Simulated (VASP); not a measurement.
# GaN (P6_3mc) in VASP: single point with HSE06

Aim: the single point of GaN with HSE06.

Program: VASP 6.6.1. These are calculated values, not measurements. Logs are shortened: lines on timing, memory, paths and dates and some standing lists are left out, and cuts for length are marked.

**Experimental background.**

From “Studying electronic properties in GaN without electrical contacts using γ-γ vs e−-γ Perturbed Angular Correlations”, 2019, pmc:6823545, for a bulk crystal of GaN: band gap 3.503 ± 0.005 eV (direct).

The results are compared with them further down.

## (1) The cell of the first run

It takes space group P6_3mc (No. 186, hexagonal). Conventional cell: a = 3.183 Å, b = 3.183 Å, c = 5.184 Å, α = 90.00°, β = 90.00°, γ = 120.00°. Ga (site symmetry 3m) has 4 N at 1.95 Å within 2.6 Å. Within 2.6 Å of N (site symmetry 3m) lie 4 Ga at 1.95 Å.

## (2) Single point, HSE06

POSCAR

```
GaN
1.0
    3.1831495813      0.0000000000      0.0000000000
   -1.5915747906      2.7566884014      0.0000000000
    0.0000000000      0.0000000000      5.1836255286
Ga N
2 2
Direct
    0.3333333333      0.6666666667     -0.0008868509
    0.6666666667      0.3333333333      0.4991131491
    0.3333333333      0.6666666667      0.3758868509
    0.6666666667      0.3333333333      0.8758868509
```

INCAR.step1

```
ALGO     = Normal         # electronic algorithm
EDIFF    = 1E-5           # SCF threshold, eV
ENCUT    = 520            # plane-wave cutoff, eV
GGA      = PE             # functional
ISIF     = 2              # what is computed and relaxed
ISMEAR   = 0              # smearing method
KPAR     = 2            
LASPH    = T              # aspherical terms in the spheres
LCHARG   = F              # write CHGCAR
LREAL    = F              # projectors in reciprocal space
LWAVE    = T              # write WAVECAR
NBANDS   = 26             # bands
NELM     = 80             # most SCF steps
PREC     = Accurate       # precision mode
SIGMA    = 0.01           # smearing width, eV
```

INCAR.step2

```
ALGO     = Normal         # electronic algorithm
EDIFF    = 1E-6           # SCF threshold, eV
ENCUT    = 520            # plane-wave cutoff, eV
GGA      = PE             # functional
HFSCREEN = 0.2079         # screening, 1/A
ISIF     = 2              # what is computed and relaxed
ISMEAR   = 0              # smearing method
ISTART   = 1            
KPAR     = 2            
LASPH    = T              # aspherical terms in the spheres
LCHARG   = F              # write CHGCAR
LHFCALC  = T              # exact exchange
LREAL    = F              # projectors in reciprocal space
LWAVE    = F              # write WAVECAR
NBANDS   = 26             # bands
NELM     = 80             # most SCF steps
PREC     = Accurate       # precision mode
PRECFOCK = Normal       
SIGMA    = 0.01           # smearing width, eV
```

KPOINTS

```
k-points
0
Gamma
  6 6 4
```

Potentials or basis: VASP PAW PBE potentials, release 64 (Ga_d, N).

Command:

```
> cat potpaw_PBE.64/Ga_d/POTCAR potpaw_PBE.64/N/POTCAR > POTCAR
> cp INCAR.step1 INCAR
> mpirun -np 2 vasp_std > vasp.out
> cp INCAR.step2 INCAR
> mpirun -np 2 vasp_std > vasp.out
```

OUTCAR:

```text
EDIFF = 1E-6
   ENCUT = 520
   GGA = PE
   HFSCREEN = 0.2079
   ISIF = 2
   ISMEAR = 0
   ISTART = 1
   LASPH = T
   LHFCALC = T
   LREAL = F
   NELM = 80
   PREC = Accurate
   PRECFOCK = Normal

 ion  position               nearest neighbor table
   1  0.333  0.667  0.999-   4 1.95   4 1.95   4 1.95   3 1.95
   2  0.667  0.333  0.499-   3 1.95   3 1.95   3 1.95   4 1.95
   3  0.333  0.667  0.376-   2 1.95   2 1.95   2 1.95   1 1.95
   4  0.667  0.333  0.876-   1 1.95   1 1.95   1 1.95   2 1.95

  LATTYP: Found a hexagonal cell.
 ALAT       =     3.1831495813
 C/A-ratio  =     1.6284580401

  Lattice vectors:

 A1 = (   3.1831495813,   0.0000000000,   0.0000000000)
 A2 = (  -1.5915747906,   2.7566884014,   0.0000000000)
 A3 = (   0.0000000000,   0.0000000000,   5.1836255286)

Analysis of symmetry for initial positions (statically):
=====================================================================
 Subroutine PRICEL returns:
 Original cell was already a primitive cell.

 Routine SETGRP: Setting up the symmetry group for a
 hexagonal supercell.

 Subroutine GETGRP returns: Found 12 space group operations
 (whereof  6 operations were pure point group operations)
 out of a pool of 24 trial point group operations.

The static configuration has the point symmetry C_3v.
 The point group associated with its full space group is C_6v.

Analysis of symmetry for dynamics (positions and initial velocities):
=====================================================================
 Subroutine PRICEL returns:
 Original cell was already a primitive cell.

 Routine SETGRP: Setting up the symmetry group for a
 hexagonal supercell.

 Subroutine GETGRP returns: Found 12 space group operations
 (whereof  6 operations were pure point group operations)
 out of a pool of 24 trial point group operations.

The dynamic configuration has the point symmetry C_3v.
 The point group associated with its full space group is C_6v.

 Subroutine INISYM returns: Found 12 space group operations
 (whereof  6 operations are pure point group operations),
 and found     1 'primitive' translations

----------------------------------------------------------------------------------------

                                     Primitive cell

  volume of cell :      45.4861

  direct lattice vectors                    reciprocal lattice vectors
     3.183149581  0.000000000  0.000000000     0.314154260  0.181377046  0.000000000
    -1.591574791  2.756688401  0.000000000     0.000000000  0.362754093  0.000000000
     0.000000000  0.000000000  5.183625529     0.000000000  0.000000000  0.192915170

  length of vectors
     3.183149581  3.183149581  5.183625529     0.362754093  0.362754093  0.192915170

  position of ions in fractional coordinates (direct lattice)
     0.333333333  0.666666667  0.999113149
     0.666666667  0.333333333  0.499113149
     0.333333333  0.666666667  0.375886851
     0.666666667  0.333333333  0.875886851

  ion indices of the primitive-cell ions
   primitive index   ion index
                 1           1
                 2           2
                 3           3
                 4           4

----------------------------------------------------------------------------------------

 KPOINTS: k-points

Automatic generation of k-mesh.
 Grid dimensions read from file:
 generate k-points for:    6    6    4

 Generating k-lattice:

  Cartesian coordinates                     Fractional coordinates (reciprocal lattice)
     0.052359043  0.030229508  0.000000000     0.166666667  0.000000000  0.000000000
     0.000000000  0.060459015  0.000000000     0.000000000  0.166666667  0.000000000
     0.000000000  0.000000000  0.048228792     0.000000000  0.000000000  0.250000000

  Length of vectors
     0.060459015  0.060459015  0.048228792

  Shift w.r.t. Gamma in fractional coordinates (k-lattice)
     0.000000000  0.000000000  0.000000000

 Subroutine IBZKPT returns following result:
 ===========================================

 Found     21 irreducible k-points:

 Following reciprocal coordinates:
            Coordinates               Weight
  0.000000  0.000000  0.000000      1.000000
  0.166667 -0.000000  0.000000      6.000000
  0.333333 -0.000000  0.000000      6.000000
  0.500000 -0.000000  0.000000      3.000000
  0.166667  0.166667  0.000000      6.000000
  0.333333  0.166667  0.000000     12.000000
[... 13 lines left out ...]
  0.333333  0.166667  0.500000     12.000000
  0.333333  0.333333  0.500000      2.000000
   k-points           NKPTS =     21   k-points in BZ     NKDIM =    144   number of bands    NBANDS=     26
   number of dos      NEDOS =    301   number of ions     NIONS =      4
   total plane-waves  NPLWV =  23040
   dimension x,y,z NGX =    24 NGY =   24 NGZ =   40
   dimension x,y,z NGXF=    48 NGYF=   48 NGZF=   80
   ions per type =               2   2
   NGX,Y,Z   is equivalent  to a cutoff of  12.53, 12.53, 12.83 a.u.
   NGXF,Y,Z  is equivalent  to a cutoff of  25.07, 25.07, 25.66 a.u.
 SYSTEM =  unknown system
   PREC   = accura    normal or accurate (medium, high low for compatibility)
   ISTART =      1    job   : 0-new  1-cont  2-samecut
   ICHARG =      0    charge: 1-file 2-atom 10-const
   ISPIN  =      1    spin polarized calculation?
   LNONCOLLINEAR =      F non collinear calculations
   LSORBIT =      F    spin-orbit coupling
   LASPH  =      T    aspherical Exc in radial PAW
   ENCUT  =  520.0 eV  38.22 Ry    6.18 a.u.   5.92  5.92  9.64*2*pi/ulx,y,z
   NELM   =     80;   NELMIN=  2; NELMDL=  0     # of ELM steps
   EDIFF  = 0.1E-05   stopping-criterion for ELM
   LREAL  =      F    real-space projection
   EDIFFG = 0.1E-04   stopping-criterion for IOM
   NSW    =      0    number of steps for IOM
   IBRION =     -1    ionic relax: 0-MD 1-quasi-New 2-CG
   NFREE  =      0    steps in history (QN), initial steepest desc. (CG)
   ISIF   =      2    stress and relaxation
   ISYM   =      3    0-nonsym 1-usesym 2-fastsym
   POTIM  = 0.5000    time-step for ionic-motion
   TEBEG  =    0.0;   TEEND  =   0.0 temperature during run
   PSTRESS=    0.0 pullay stress
   NELECT =      36.0000    total number of electrons
   NUPDOWN=      -1.0000    fix difference up-down
   EMIN   =  10.00;   EMAX   =-10.00  energy-range for DOS
   EFERMI =   0.00;   METHOD = LEGACY
   ISMEAR =     0;   SIGMA  =   0.01  broadening in eV -4-tet -1-fermi 0-gaus
   EFERMI_NEDOS =   21; number of points for ismear=-14 and -15
   IALGO  =     38    algorithm
   IMIX   =      1    mixing-type and parameters
     AMIX     =   0.40;   BMIX     =  1.00
     AMIX_MAG =   1.60;   BMIX_MAG =  1.00
  volume/ion in A,a.u.               =      11.37        76.74
  Fermi-wavevector in a.u.,A,eV,Ry     =   1.514315  2.861640 31.200198  2.293150
  Thomas-Fermi vector in A             =   2.623989
   LORBIT       =      0    0 simple, 1 ext, 2 COOP (PROOUT), +10 PAW based schemes
   GGA     = PE    functional components
   LHFCALC =     T    Hartree Fock is set to
   PRECFOCK=normal    Normal, Fast or Accurate (Low or Medium for compatibility)
   ENCUT4O =  -1.0   cutoff for four orbital integrals eV
   NKREDX  =     1    reduce k-point grid by
   NKREDY  =     1    reduce k-point grid by
   NKREDZ  =     1    reduce k-point grid by
   AEXX    =    0.2500 exact exchange contribution
   HFSCREEN=    0.2079 screening length (either q_TF or 0.3 A-1)
   HFSCREENC=   0.2079 screening length for correlation (either q_TF or 0.3 A-1)
   ENCUTFOCK=  -1.0 apply spherical cutoff to Coloumb kernel
   IVDW    =     0    specifies the selected vdW correction
   LEPSILON=     F    determine dielectric tensor
   LRPA    =     F    only Hartree local field effects (RPA)
 non-spin polarized calculation
 Gauss-broadening in eV      SIGMA  =   0.01
  energy-cutoff  :      520.00
  volume of cell :       45.49
 maximum number of plane-waves:      1248
 NGX is ok and might be reduce to    24
  NGX = 18; NGY = 18; NGZ = 30

 number of electron      35.9999993 magnetization

 Free energy of the ion-electron system (eV)
  ---------------------------------------------------
  ext. energy  EPLUGINS =         0.00000000
  ---------------------------------------------------
  free energy    TOTEN  =       -29.51678086 eV

  energy without entropy =      -29.51678086  energy(sigma->0) =      -29.51678086

 E-fermi :   4.5885     XC(G=0):  -9.5815

 val. band max:        4.5420573659   @ k =   0.0000   0.0000   0.0000
 cond. band min:       7.7566726770   @ k =   0.0000   0.0000   0.0000
 fundamental gap:      3.2146153111
 Fermi energy:         4.5885159834

 k-point     1 :       0.0000    0.0000    0.0000
  band No.  band energies     occupation
      1     -12.9831      2.00000
      2     -12.3434      2.00000
      3     -11.0272      2.00000
      4     -11.0105      2.00000
      5     -11.0105      2.00000
      6     -10.9499      2.00000
[... 18 lines left out ...]
     25      18.0085      0.00000
     26      18.0085      0.00000

 k-point     2 :       0.1667   -0.0000    0.0000
  band No.  band energies     occupation
      1     -12.7547      2.00000
      2     -12.3042      2.00000
      3     -10.9964      2.00000
      4     -10.9770      2.00000
      5     -10.9225      2.00000
      6     -10.9017      2.00000
[... 18 lines left out ...]
     25      17.6475      0.00000
     26      18.5842      0.00000

 k-point     3 :       0.3333   -0.0000    0.0000
  band No.  band energies     occupation
      1     -12.4261      2.00000
      2     -12.2589      2.00000
      3     -10.9549      2.00000
      4     -10.9388      2.00000
      5     -10.8510      2.00000
      6     -10.8085      2.00000
[... 485 lines left out ...]
 k-point    20 :       0.3333    0.1667    0.5000
  band No.  band energies     occupation
      1     -12.2373      2.00000
      2     -12.2373      2.00000
      3     -10.9202      2.00000
      4     -10.9202      2.00000
      5     -10.8641      2.00000
      6     -10.8641      2.00000
[... 18 lines left out ...]
     25      18.7141      0.00000
     26      18.7141      0.00000

 k-point    21 :       0.3333    0.3333    0.5000
  band No.  band energies     occupation
      1     -12.2189      2.00000
      2     -12.2189      2.00000
      3     -10.8884      2.00000
      4     -10.8884      2.00000
      5     -10.8757      2.00000
      6     -10.8757      2.00000
[... 18 lines left out ...]
     25      20.0962      0.00000
     26      20.0980      0.00000

------------------------ aborting loop because EDIFF is reached ----------------------------------------

  FORCE on cell =-STRESS in cart. coord.  units (eV):
  Direction    XX          YY          ZZ          XY          YZ          ZX
  --------------------------------------------------------------------------------------
  -------------------------------------------------------------------------------------
  Total        0.0006515      0.0006515     -0.0924674      0.0000000      0.0000000      0.0000000
  in kB        0.0229495      0.0229495     -3.2570239      0.0000000      0.0000000      0.0000000
  external PRESSURE =      -1.0703750 kB  Pullay stress =       0.0000000 kB

 VOLUME and BASIS-vectors are now :
 -----------------------------------------------------------------------------
  energy-cutoff  :      520.00
  volume of cell :       45.49
      direct lattice vectors                 reciprocal lattice vectors
     3.183149581  0.000000000  0.000000000     0.314154260  0.181377046  0.000000000
    -1.591574791  2.756688401  0.000000000     0.000000000  0.362754093  0.000000000
     0.000000000  0.000000000  5.183625529     0.000000000  0.000000000  0.192915170

 POSITION                                       TOTAL-FORCE (eV/Angst)
 -----------------------------------------------------------------------------------
     -0.00000      1.83779      5.17903        -0.000000      0.000000     -0.013899
      1.59157      0.91890      2.58722         0.000000     -0.000000     -0.013899
     -0.00000      1.83779      1.94846         0.000000     -0.000000      0.013899
      1.59157      0.91890      4.54027        -0.000000     -0.000000      0.013899
 -----------------------------------------------------------------------------------
    total drift:                               -0.000000     -0.000001     -0.000831

  FREE ENERGIE OF THE ION-ELECTRON SYSTEM (eV)
  ---------------------------------------------------
  free  energy   TOTEN  =       -29.5167808622 eV

  energy  without entropy=      -29.5167808622  energy(sigma->0) =      -29.51678086
```

It took 80 min on 2 MPI ranks of Intel Xeon Platinum 8488C (Sapphire Rapids), shared host; peak memory 0.28 GiB.

What came out:

| Property | Result |
| --- | --- |
| Free energy | -29.5168 eV |
| Pressure | -0.1 GPa |
| Largest force | 0.014 eV/Å |
| Band gap on the k mesh | 3.21 eV |

Forces on the atoms (eV/Å):
```
Ga   0.000  0.000 -0.014
Ga   0.000  0.000 -0.014
N    0.000  0.000  0.014
N    0.000  0.000  0.014
```

Levels at points of the mesh, in eV from the valence-band top:
```csv
k point,band 15,band 16,band 17,band 18,band 19,band 20,band 21,band 22
"(0.00, 0.00, 0.00)",-1.12,-0.03,0.00,0.00,3.21,5.72,10.99,11.49
"(0.50, 0.00, 0.00)",-4.52,-2.97,-2.35,-1.08,6.37,7.00,7.44,10.49
"(0.00, 0.00, 0.50)",-0.58,-0.58,-0.58,-0.58,5.69,5.69,10.10,10.10
"(0.50, 0.00, 0.50)",-2.10,-2.10,-2.04,-2.04,5.69,5.69,9.36,9.36
```

Caveat: the PAW data sets were made with another functional, which shifts forces and pressure a little.

## (3) Against experiment

Step 2. Measured gap of GaN: 3.503 eV (direct; quoted in “Studying electronic properties in GaN without electrical contacts using γ-γ vs e−-γ Perturbed Angular Correlations”, 2019, pmc:6823545). This calculation gives 3.21 eV (-0.29 eV). Spin-orbit coupling on Ga is left out. The value is that of HSE06, without temperature or zero-point motion.
